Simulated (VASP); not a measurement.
# C (Fd-3m) in VASP: single point with LDA

Aim: the single point of C with LDA.

All numbers are computed with VASP 6.6.1; they aren't measurements. Logs are shortened: lines on timing, memory, paths and dates and some standing lists are left out, and cuts for length are marked.

**1. The cell of the first run**

The structure is cubic, space group Fd-3m (No. 227). The conventional cell has a = 3.558 Å, b = 3.558 Å, c = 3.558 Å, α = 90.00°, β = 90.00°, γ = 90.00°. C (site symmetry -43m) has 4 C at 1.54 Å within 2.1 Å.

**2. Single point, LDA**

Contents of INCAR:

```
SYSTEM = C
PREC = Accurate ; ENCUT = 520
EDIFF = 1E-6 ; ISMEAR = 0
SIGMA = 0.01 ; LREAL = .False.
LASPH = .True. ; NELM = 80
ALGO = Normal ; ISIF = 2
LWAVE = .False. ; LCHARG = .False.
GGA = CA ; NBANDS = 11
LUSENCCL = .False.
```

Contents of KPOINTS:

```
Automatic mesh
0
Gamma
  8 8 8
  0 0 0
```

Contents of POSCAR:

```
C
1.0
    0.0000000000      1.7788770820      1.7788770820
    1.7788770820      0.0000000000      1.7788770820
    1.7788770820      1.7788770820      0.0000000000
C
2
Direct
    0.0000000000      0.0000000000      0.0000000000
    0.2500000000      0.2500000000      0.2500000000
```

Potentials or basis: VASP PAW LDA potentials, release 64 (C).

Run with:

```console
$ cat potpaw_LDA.64/C/POTCAR > POTCAR
$ mpirun -np 1 vasp_std > vasp.out
```

OUTCAR:

```text
SYSTEM = C
   PREC = Accurate
   ENCUT = 520
   EDIFF = 1E-6
   ISMEAR = 0
   LREAL = .False.
   LASPH = .True.
   NELM = 80
   ISIF = 2
   GGA = CA

 ion  position               nearest neighbor table
   1  0.000  0.000  0.000-   2 1.54   2 1.54   2 1.54   2 1.54
   2  0.250  0.250  0.250-   1 1.54   1 1.54   1 1.54   1 1.54

  LATTYP: Found a face centered cubic cell.
 ALAT       =     3.5577541640

  Lattice vectors:

 A1 = (   0.0000000000,   1.7788770820,   1.7788770820)
 A2 = (   1.7788770820,   0.0000000000,   1.7788770820)
 A3 = (   1.7788770820,   1.7788770820,   0.0000000000)

Analysis of symmetry for initial positions (statically):
=====================================================================
 Subroutine PRICEL returns:
 Original cell was already a primitive cell.

 Routine SETGRP: Setting up the symmetry group for a
 face centered cubic supercell.

 Subroutine GETGRP returns: Found 48 space group operations
 (whereof 24 operations were pure point group operations)
 out of a pool of 48 trial point group operations.

The static configuration has the point symmetry T_d .
 The point group associated with its full space group is O_h .

Analysis of symmetry for dynamics (positions and initial velocities):
=====================================================================
 Subroutine PRICEL returns:
 Original cell was already a primitive cell.

 Routine SETGRP: Setting up the symmetry group for a
 face centered cubic supercell.

 Subroutine GETGRP returns: Found 48 space group operations
 (whereof 24 operations were pure point group operations)
 out of a pool of 48 trial point group operations.

The dynamic configuration has the point symmetry T_d .
 The point group associated with its full space group is O_h .

 Subroutine INISYM returns: Found 48 space group operations
 (whereof 24 operations are pure point group operations),
 and found     1 'primitive' translations

----------------------------------------------------------------------------------------

                                     Primitive cell

  volume of cell :      11.2582

  direct lattice vectors                    reciprocal lattice vectors
     0.000000000  1.778877082  1.778877082    -0.281076194  0.281076194  0.281076194
     1.778877082  0.000000000  1.778877082     0.281076194 -0.281076194  0.281076194
     1.778877082  1.778877082  0.000000000     0.281076194  0.281076194 -0.281076194

  length of vectors
     2.515712095  2.515712095  2.515712095     0.486838249  0.486838249  0.486838249

  position of ions in fractional coordinates (direct lattice)
     0.000000000  0.000000000  0.000000000
     0.250000000  0.250000000  0.250000000

  ion indices of the primitive-cell ions
   primitive index   ion index
                 1           1
                 2           2

----------------------------------------------------------------------------------------

 KPOINTS: Automatic mesh

Automatic generation of k-mesh.
 Grid dimensions read from file:
 generate k-points for:    8    8    8

 Generating k-lattice:

  Cartesian coordinates                     Fractional coordinates (reciprocal lattice)
    -0.035134524  0.035134524  0.035134524     0.125000000  0.000000000  0.000000000
     0.035134524 -0.035134524  0.035134524     0.000000000  0.125000000  0.000000000
     0.035134524  0.035134524 -0.035134524     0.000000000  0.000000000  0.125000000

  Length of vectors
     0.060854781  0.060854781  0.060854781

  Shift w.r.t. Gamma in fractional coordinates (k-lattice)
     0.000000000  0.000000000  0.000000000

 Subroutine IBZKPT returns following result:
 ===========================================

 Found     29 irreducible k-points:

 Following reciprocal coordinates:
            Coordinates               Weight
  0.000000  0.000000  0.000000      1.000000
  0.125000  0.000000  0.000000      8.000000
  0.250000  0.000000  0.000000      8.000000
  0.375000  0.000000  0.000000      8.000000
  0.500000  0.000000  0.000000      4.000000
  0.125000  0.125000  0.000000      6.000000
[... 16 lines left out ...]
  0.500000  0.250000  0.125000     48.000000
 -0.375000  0.250000  0.125000     24.000000
 [... further k-points ...]
   k-points           NKPTS =     29   k-points in BZ     NKDIM =     29   number of bands    NBANDS=     11
   number of dos      NEDOS =    301   number of ions     NIONS =      2
   total plane-waves  NPLWV =   8000
   dimension x,y,z NGX =    20 NGY =   20 NGZ =   20
   dimension x,y,z NGXF=    40 NGYF=   40 NGZF=   40
   ions per type =               2
   NGX,Y,Z   is equivalent  to a cutoff of  13.22, 13.22, 13.22 a.u.
   NGXF,Y,Z  is equivalent  to a cutoff of  26.43, 26.43, 26.43 a.u.
 SYSTEM =  C
   PREC   = accura    normal or accurate (medium, high low for compatibility)
   ISTART =      0    job   : 0-new  1-cont  2-samecut
   ICHARG =      2    charge: 1-file 2-atom 10-const
   ISPIN  =      1    spin polarized calculation?
   LNONCOLLINEAR =      F non collinear calculations
   LSORBIT =      F    spin-orbit coupling
   LASPH  =      T    aspherical Exc in radial PAW
   ENCUT  =  520.0 eV  38.22 Ry    6.18 a.u.   4.68  4.68  4.68*2*pi/ulx,y,z
   NELM   =     80;   NELMIN=  2; NELMDL= -5     # of ELM steps
   EDIFF  = 0.1E-05   stopping-criterion for ELM
   LREAL  =      F    real-space projection
   EDIFFG = 0.1E-04   stopping-criterion for IOM
   NSW    =      0    number of steps for IOM
   IBRION =     -1    ionic relax: 0-MD 1-quasi-New 2-CG
   NFREE  =      0    steps in history (QN), initial steepest desc. (CG)
   ISIF   =      2    stress and relaxation
   ISYM   =      2    0-nonsym 1-usesym 2-fastsym
   POTIM  = 0.5000    time-step for ionic-motion
   TEBEG  =    0.0;   TEEND  =   0.0 temperature during run
   PSTRESS=    0.0 pullay stress
   NELECT =       8.0000    total number of electrons
   NUPDOWN=      -1.0000    fix difference up-down
   EMIN   =  10.00;   EMAX   =-10.00  energy-range for DOS
   EFERMI =   0.00;   METHOD = LEGACY
   ISMEAR =     0;   SIGMA  =   0.01  broadening in eV -4-tet -1-fermi 0-gaus
   EFERMI_NEDOS =   21; number of points for ismear=-14 and -15
   IALGO  =     38    algorithm
   IMIX   =      4    mixing-type and parameters
     AMIX     =   0.40;   BMIX     =  1.00
     AMIX_MAG =   1.60;   BMIX_MAG =  1.00
  volume/ion in A,a.u.               =       5.63        37.99
  Fermi-wavevector in a.u.,A,eV,Ry     =   1.460883  2.760669 29.037286  2.134180
  Thomas-Fermi vector in A             =   2.577280
   LORBIT       =      0    0 simple, 1 ext, 2 COOP (PROOUT), +10 PAW based schemes
   GGA     = CA    functional components
   LHFCALC =     F    Hartree Fock is set to
   AEXX    =    0.0000 exact exchange contribution
   IVDW    =     0    specifies the selected vdW correction
   LEPSILON=     F    determine dielectric tensor
   LRPA    =     F    only Hartree local field effects (RPA)
 non-spin polarized calculation
 Gauss-broadening in eV      SIGMA  =   0.01
  energy-cutoff  :      520.00
  volume of cell :       11.26
 maximum number of plane-waves:       314
   NGX =  9   NGY =  9   NGZ =  9

 number of electron       7.9999999 magnetization

 Free energy of the ion-electron system (eV)
  ---------------------------------------------------
  ext. energy  EPLUGINS =         0.00000000
  ---------------------------------------------------
  free energy    TOTEN  =       -20.23957917 eV

  energy without entropy =      -20.23957917  energy(sigma->0) =      -20.23957917

 E-fermi :  10.0178     XC(G=0): -13.5362

 val. band max:        9.8352670730   @ k =   0.0000   0.0000   0.0000
 cond. band min:      13.9525050433   @ k =   0.3750   0.3750   0.0000
 fundamental gap:      4.1172379703
 Fermi energy:        10.0177598801

 k-point     1 :       0.0000    0.0000    0.0000
  band No.  band energies     occupation
      1     -11.5847      2.00000
      2       9.8353      2.00000
      3       9.8353      2.00000
      4       9.8353      2.00000
      5      15.3989      0.00000
      6      15.3989      0.00000
      7      15.3989      0.00000
      8      23.5651      0.00000
      9      28.9379      0.00000
     10      36.5494      0.00000
     11      36.5494      0.00000

 k-point     2 :       0.1250    0.0000    0.0000
  band No.  band energies     occupation
      1     -11.1506      2.00000
      2       7.4323      2.00000
      3       9.1793      2.00000
      4       9.1793      2.00000
      5      16.2594      0.00000
      6      16.2594      0.00000
      7      16.7162      0.00000
      8      23.8450      0.00000
      9      29.5678      0.00000
     10      33.3175      0.00000
     11      33.3175      0.00000

 k-point     3 :       0.2500    0.0000    0.0000
  band No.  band energies     occupation
      1      -9.8607      2.00000
      2       3.2653      2.00000
      3       8.0826      2.00000
      4       8.0826      2.00000
      5      17.5958      0.00000
      6      17.5958      0.00000
      7      18.0984      0.00000
      8      24.5476      0.00000
      9      30.3329      0.00000
     10      32.2138      0.00000
     11      32.2138      0.00000

 k-point     4 :       0.3750    0.0000    0.0000
  band No.  band energies     occupation
      1      -7.7756      2.00000
      2      -0.8276      2.00000
      3       7.2995      2.00000
      4       7.2995      2.00000
      5      18.1814      0.00000
      6      18.1814      0.00000
      7      18.7601      0.00000
      8      25.1528      0.00000
      9      30.8049      0.00000
     10      33.8034      0.00000
     11      33.8034      0.00000

 k-point     5 :       0.5000    0.0000    0.0000
  band No.  band energies     occupation
      1      -5.6995      2.00000
      2      -3.6067      2.00000
      3       7.0271      2.00000
      4       7.0271      2.00000
      5      18.2503      0.00000
      6      18.2503      0.00000
      7      18.9508      0.00000
      8      25.3099      0.00000
      9      31.4699      0.00000
     10      33.8956      0.00000
     11      35.6984      0.00000
[... 211 lines left out ...]
 k-point    21 :       0.5000    0.5000    0.0000
  band No.  band energies     occupation
      1      -2.8260      2.00000
      2      -2.8260      2.00000
      3       3.4990      2.00000
      4       3.4990      2.00000
      5      14.5572      0.00000
      6      14.5572      0.00000
      7      26.5775      0.00000
      8      26.5775      0.00000
      9      32.9070      0.00000
     10      32.9070      0.00000
     11      42.1135      0.00000

 k-point    22 :       0.3750    0.2500    0.1250
  band No.  band energies     occupation
      1      -8.7292      2.00000
      2       3.3918      2.00000
      3       4.3038      2.00000
      4       6.9503      2.00000
      5      16.3939      0.00000
      6      19.8562      0.00000
      7      21.3878      0.00000
      8      21.6311      0.00000
      9      30.5411      0.00000
     10      31.1531      0.00000
     11      35.4730      0.00000

 k-point    23 :       0.5000    0.2500    0.1250
  band No.  band energies     occupation
      1      -6.6846      2.00000
      2       0.0235      2.00000
      3       3.5623      2.00000
      4       5.7351      2.00000
      5      17.7613      0.00000
      6      19.4566      0.00000
      7      22.3216      0.00000
      8      23.1335      0.00000
      9      29.7916      0.00000
     10      32.1003      0.00000
     11      35.8475      0.00000

 k-point    24 :      -0.3750    0.2500    0.1250
  band No.  band energies     occupation
      1      -4.6923      2.00000
      2      -2.5670      2.00000
      3       3.5443      2.00000
      4       5.1124      2.00000
      5      18.0327      0.00000
      6      19.3524      0.00000
      7      22.9750      0.00000
      8      24.6451      0.00000
      9      27.9598      0.00000
     10      33.6001      0.00000
     11      36.0858      0.00000

 [... further k-points ...]
[... 5 lines left out ...]
  --------------------------------------------------------------------------------------
  -------------------------------------------------------------------------------------
  Total       -0.5882368     -0.5882368     -0.5882368     -0.0000000     -0.0000000      0.0000000
  in kB      -83.7133955    -83.7133955    -83.7133955     -0.0000000     -0.0000000      0.0000000
  external PRESSURE =     -83.7133955 kB  Pullay stress =       0.0000000 kB

 VOLUME and BASIS-vectors are now :
 -----------------------------------------------------------------------------
  energy-cutoff  :      520.00
  volume of cell :       11.26
      direct lattice vectors                 reciprocal lattice vectors
     0.000000000  1.778877082  1.778877082    -0.281076194  0.281076194  0.281076194
     1.778877082  0.000000000  1.778877082     0.281076194 -0.281076194  0.281076194
     1.778877082  1.778877082  0.000000000     0.281076194  0.281076194 -0.281076194

 POSITION                                       TOTAL-FORCE (eV/Angst)
 -----------------------------------------------------------------------------------
      0.00000      0.00000      0.00000        -0.000000     -0.000000     -0.000000
      0.88944      0.88944      0.88944         0.000000      0.000000      0.000000
 -----------------------------------------------------------------------------------
    total drift:                                0.000000      0.000000      0.000000

  FREE ENERGIE OF THE ION-ELECTRON SYSTEM (eV)
  ---------------------------------------------------
  free  energy   TOTEN  =       -20.2395791685 eV

  energy  without entropy=      -20.2395791685  energy(sigma->0) =      -20.23957917
```

Wall time 11 s (1 × NVIDIA H100 80GB with 1 thread of AMD EPYC 7R13 (Zen 3), shared host); peak memory 1.2 GiB.

Results:

```
Free energy            : -20.2396 eV
Pressure               : -8.4 GPa
Band gap on the k mesh : 4.12 eV (least direct gap 5.56 eV)
```

Levels at points of the mesh, in eV from the valence-band top:
| k point | band 2 | band 3 | band 4 | band 5 | band 6 | band 7 |
| --- | --- | --- | --- | --- | --- | --- |
| (0.00, 0.00, 0.00) | 0.00 | 0.00 | 0.00 | 5.56 | 5.56 | 5.56 |
| (0.50, 0.00, 0.00) | -13.44 | -2.81 | -2.81 | 8.41 | 8.41 | 9.12 |
| (0.50, 0.50, 0.00) | -12.66 | -6.34 | -6.34 | 4.72 | 4.72 | 16.74 |

 A k mesh can miss the band edges.
